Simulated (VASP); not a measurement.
# KHCO3 (P1) in VASP: a series of runs, part 2 of 2

VASP 6.6.1.

### Step 3. Single point, PBE+D3(BJ)

INCAR reads:

```
SYSTEM = KHCO3
PREC     = Accurate       ! precision mode
ENCUT    = 520            ! plane-wave cutoff, eV
EDIFF    = 1E-6           ! SCF threshold, eV
ISMEAR   = -1             ! smearing method
SIGMA    = 0.05           ! smearing width, eV
LREAL    = Auto         
LASPH    = .TRUE.         ! aspherical terms in the spheres
NELM     = 100            ! most SCF steps
ALGO     = Fast           ! electronic algorithm
ISIF     = 2              ! what is computed and relaxed
LWAVE    = .FALSE.        ! write WAVECAR
LCHARG   = .FALSE.        ! write CHGCAR
GGA      = PE             ! functional
IVDW     = 12             ! dispersion correction
NBANDS   = 82             ! bands
```

KPOINTS reads:

```
Automatic mesh
0
G
  2 2 2
  0 0 0
```

POSCAR reads:

```
KHCO3
1.0
   -1.7114030000      3.1646620000      5.8379880000
    3.0653300000     -2.2259290000      5.8379880000
    3.8084690000      5.3905910000      0.0000000000
K H C O
4 4 4 12
Direct
    0.4110108161      0.2516318615      0.4209750557
    0.0714318622      0.2144543027      0.0871151886
    0.8996987984      0.7892906274      0.9430064900
    0.6085783457      0.7346412704      0.5715170273
    0.4022708740      0.5661963445      0.8585258118
    0.0938798647      0.9004866876      0.5899949360
    0.8783106148      0.0575940153      0.4070136210
    0.6571510929      0.4266983429      0.0716506082
    0.5067751531      0.2659910808      0.8846720500
    0.9636723372      0.2559773092      0.6139939182
    0.0404031328      0.7189680752      0.3815369464
    0.4699954567      0.7401646190      0.1568616740
    0.3763388066      0.4369208301      0.8016504361
    0.1211086006      0.0578400371      0.6641164261
    0.6661795658      0.2445965440     -0.0439986296
    0.8405598290      0.2505009954      0.4895585068
    0.0916447919      0.5581509939      0.2541242126
    0.4485810124      0.9081192755      0.2580610822
    0.8409835618      0.9219697023      0.4205680559
    0.6358050343      0.5571744648      0.1765525835
    0.1386888460      0.7160062990      0.5389716757
    0.3668885334      0.7439222459      1.0157958378
    0.5018262123      0.0981578918      0.8210754912
    0.9542201876      0.4234633568      0.6843433306
```

Potentials or basis: VASP PAW PBE potentials, release 64 (K_sv, H, C, O).

Started as:

```
$ cat potpaw_PBE.64/K_sv/POTCAR potpaw_PBE.64/H/POTCAR potpaw_PBE.64/C/POTCAR potpaw_PBE.64/O/POTCAR > POTCAR
$ mpirun -np 1 vasp_std > vasp.out
```

OUTCAR:

```text
SYSTEM = KHCO3
   PREC = Accurate
   ENCUT = 520
   EDIFF = 1E-6
   ISMEAR = -1
   LREAL = Auto
   LASPH = .TRUE.
   NELM = 100
   ISIF = 2
   GGA = PE
   IVDW = 12
 IVDW          = 12

 ion  position               nearest neighbor table
   1  0.411  0.252  0.421-  18 2.49  13 2.73  17 2.73  19 2.79  24 2.88  21 2.88   4 3.46   2 3.64

   2  0.071  0.214  0.087-  17 2.70  16 2.70  20 2.76  23 2.80  14 2.88   1 3.64
   3  0.900  0.789  0.943-  21 2.69  17 2.81  15 2.81  24 2.88   4 3.62
   4  0.609  0.735  0.572-  19 2.53  18 2.61  24 2.65  23 2.71  20 2.81  11 2.89   1 3.46   3 3.62

   5  0.402  0.566  0.859-  13 1.07
   6  0.094  0.900  0.590-  21 1.20  14 1.30
   7  0.878  0.058  0.407-  19 1.08  16 1.33
   8  0.657  0.427  0.072-  20 1.07
   9  0.507  0.266  0.885-  15 1.24  23 1.26  13 1.33
  10  0.964  0.256  0.614-  24 1.22  16 1.32  14 1.41
  11  0.040  0.719  0.382-  17 1.25  21 1.36  19 1.41   4 2.89
  12  0.470  0.740  0.157-  18 1.27  22 1.29  20 1.30
  13  0.376  0.437  0.802-   5 1.07   9 1.33   1 2.73
  14  0.121  0.058  0.664-   6 1.30  10 1.41   2 2.88
  15  0.666  0.245  0.956-   9 1.24   3 2.81
  16  0.841  0.251  0.490-  10 1.32   7 1.33   2 2.70
  17  0.092  0.558  0.254-  11 1.25   2 2.70   1 2.73   3 2.81
  18  0.449  0.908  0.258-  12 1.27   1 2.49   4 2.61
  19  0.841  0.922  0.421-   7 1.08  11 1.41   4 2.53   1 2.79
  20  0.636  0.557  0.177-   8 1.07  12 1.30   2 2.76   4 2.81
  21  0.139  0.716  0.539-   6 1.20  11 1.36   3 2.69   1 2.88
  22  0.367  0.744  0.016-  12 1.29
  23  0.502  0.098  0.821-   9 1.26   4 2.71   2 2.80
  24  0.954  0.423  0.684-  10 1.22   4 2.65   1 2.88   3 2.88

  LATTYP: Found a triclinic cell.
 ALAT       =    18.0485707545
 B/A-ratio  =     0.3799501476
 C/A-ratio  =     0.8292125229
 COS(alpha) =     0.0069046420
 COS(beta)  =     0.5107079487
 COS(gamma) =     0.8507969919

  Lattice vectors:

 A1 = (  -4.1659450000,  -1.2871960000,  17.5139640000)
 A2 = (  -1.7114030000,   3.1646620000,   5.8379880000)
 A3 = (  -4.5516080000, -13.0071110000,   5.8379880000)

Analysis of symmetry for initial positions (statically):
=====================================================================
[... 179 lines left out ...]
   IVDW    =    12    specifies the selected vdW correction
   LEPSILON=     F    determine dielectric tensor
   LRPA    =     F    only Hartree local field effects (RPA)
 non-spin polarized calculation
 RMM-DIIS sequential band-by-band and
  energy-cutoff  :      520.00
  volume of cell :      270.18
 maximum number of plane-waves:      7294
 NGX is ok and might be reduce to    54
   NGX = 25   NGY = 25   NGZ = 25

 number of electron     128.0000008 magnetization

 Free energy of the ion-electron system (eV)
  ---------------------------------------------------
  ext. energy  EPLUGINS =         0.00000000
  ---------------------------------------------------
  free energy    TOTEN  =      -147.33105182 eV

  energy without entropy =     -147.33105182  energy(sigma->0) =     -147.33105182

 E-fermi :   1.7314     XC(G=0):  -9.3034

 val. band max:        0.4510373464   @ k =   0.5000   0.5000   0.5000
 cond. band min:       4.4578180916   @ k =   0.0000   0.0000   0.0000
 fundamental gap:      4.0067807452
 Fermi energy:         1.7313797535

 k-point     1 :       0.0000    0.0000    0.0000
  band No.  band energies     occupation
      1     -27.8357      2.00000
      2     -27.7030      2.00000
      3     -27.4405      2.00000
      4     -27.2583      2.00000
      5     -22.2645      2.00000
      6     -21.9142      2.00000
[... 621 lines left out ...]
     75       8.8486      0.00000
     76       9.0260      0.00000
 [bands above 76 left out]

------------------------ aborting loop because EDIFF is reached ----------------------------------------

 Edisp (eV)   -2.73323

 E8    (eV) :    -1.0135

  FORCE on cell =-STRESS in cart. coord.  units (eV):
  Direction    XX          YY          ZZ          XY          YZ          ZX
  --------------------------------------------------------------------------------------
  -------------------------------------------------------------------------------------
  Total       0.24089     4.83377    11.74124    -2.49756    -1.22980     0.42760
  in kB       1.42848    28.66466    69.62650   -14.81074    -7.29283     2.53573
  external pressure =       33.24 kB  Pullay stress =        0.00 kB

 VOLUME and BASIS-vectors are now :
 -----------------------------------------------------------------------------
  energy-cutoff  :      520.00
  volume of cell :      270.18
      direct lattice vectors                 reciprocal lattice vectors
    -1.711403000  3.164662000  5.837988000    -0.116479496  0.082293119  0.092536458
     3.065330000 -2.225929000  5.837988000     0.116479496 -0.082293119  0.078755432
     3.808469000  5.390591000  0.000000000     0.116479496  0.103215297 -0.021805144

 POSITION                                       TOTAL-FORCE (eV/Angst)
 -----------------------------------------------------------------------------------
      1.67120      3.00990      3.86850         0.364269      0.327775      0.342086
      0.86690      0.21830      1.66900        -0.691083     -0.145305      0.163474
      4.47110      6.17370      9.86030         0.037314      0.019221     -0.086547
      3.38700      3.37150      7.84170         0.488162      0.020805     -0.742917
      4.31680      4.64070      5.65390         0.065259      0.011361     -1.329737
      4.84660      1.47310      5.80510         0.191273      0.887764      1.180198
[... 16 lines left out ...]
      2.56910      5.79570      3.50270        -0.090874      0.688354     -2.050603
      2.27130      5.76620      8.04290         1.851721     -0.065619      1.667725
 -----------------------------------------------------------------------------------
    total drift:                                0.002063      0.012795      0.006129

  FREE ENERGIE OF THE ION-ELECTRON SYSTEM (eV)
  ---------------------------------------------------
  free  energy   TOTEN  =      -150.0642854998 eV

  energy  without entropy=     -150.0642854998  energy(sigma->0) =     -150.06428550
```

OSZICAR:

```text
N       E                     dE             d eps       ncg     rms          rms(c)
DAV:   1     0.101538701099E+04    0.10154E+04   -0.67565E+04  1312   0.150E+03
DAV:   2    -0.782002691422E+02   -0.10936E+04   -0.10564E+04  1656   0.403E+02
DAV:   3    -0.158104627664E+03   -0.79904E+02   -0.79359E+02  1728   0.108E+02
[... 16 lines left out ...]
RMM:  20    -0.147331044774E+03   -0.64709E-05   -0.57690E-05  2404   0.179E-02    0.206E-03
RMM:  21    -0.147331048329E+03   -0.35550E-05   -0.32798E-05  2207   0.129E-02    0.287E-03
RMM:  22    -0.147331049879E+03   -0.15497E-05   -0.17193E-05  2022   0.949E-03    0.547E-03
RMM:  23    -0.147331051188E+03   -0.13099E-05   -0.10284E-05  1657   0.696E-03    0.317E-03
RMM:  24    -0.147331051825E+03   -0.63629E-06   -0.55304E-06  1378   0.499E-03
   1 F= -.15006429E+03 E0= -.15006429E+03  d E =-.134573E-10
```

stdout:

```text
POSCAR found type information on POSCAR K H C O
 POSCAR found :  4 types and      24 ions
 scaLAPACK will be used
 LDA part: xc-table for (Slater+PW92), standard interpolation
 POSCAR, INCAR and KPOINTS ok, starting setup
 FFT: planning ... GRIDC
 FFT: planning ... GRID_SOFT
 FFT: planning ... GRID
 WAVECAR not read
 entering main loop
WARNING in EDDRMM: call to ZHEGV failed, returncode =   6  3     50
WARNING in EDDRMM: call to ZHEGV failed, returncode =   6  3     48
WARNING in EDDRMM: call to ZHEGV failed, returncode =   8  4     68
WARNING in EDDRMM: call to ZHEGV failed, returncode =   6  3     56
WARNING in EDDRMM: call to ZHEGV failed, returncode =   6  3     41
WARNING in EDDRMM: call to ZHEGV failed, returncode =   6  3     39
```

Run time: 6.2 min. Hardware: 1 thread of Intel Xeon Platinum 8488C (Sapphire Rapids), shared host; peak memory 0.41 GiB.

What came out:

```yaml
Free_energy: -150.0643 eV
Pressure: 3.3 GPa
Largest_force: 4.960 eV/Å
Band_gap_on_the_k_mesh: 4.01 eV, indirect (least direct gap 4.02 eV)
Dispersion_energy_per_atom: -0.114 eV
```

Forces on the atoms (eV/Å):
```
K    0.364  0.328  0.342
K   -0.691 -0.145  0.163
K    0.037  0.019 -0.087
K    0.488  0.021 -0.743
H    0.065  0.011 -1.330
H    0.191  0.888  1.180
H    1.340  0.933 -0.028
H    0.481 -0.275 -0.230
C   -3.806 -2.373 -2.116
C   -2.673  1.974 -2.263
C    2.343  1.434 -0.064
C    0.574 -2.206  1.826
O    2.236  0.022  2.521
O    0.698 -2.526 -1.041
O    1.941  2.666  2.706
O   -0.004  0.021  1.223
O    1.535 -0.119  0.905
O   -0.038 -0.622 -0.828
O   -3.752 -0.580 -0.697
O   -1.886  2.019 -0.763
O   -1.836 -1.792 -0.299
O    0.631 -0.319  0.002
O   -0.091  0.688 -2.051
O    1.852 -0.066  1.668
```

Stress tensor (GPa, compression positive):
```
 0.14 -1.48  0.25
-1.48  2.87 -0.73
 0.25 -0.73  6.96
```

Caveat: the k mesh is coarse (spacing up to 0.53 Å⁻¹), so the values aren't converged; the standard files for N, O and F lose accuracy on very short bonds; forces of over 1 eV/Å show positions far from the minimum, so gaps and moduli don't describe the material at rest. A k mesh can miss the band edges.
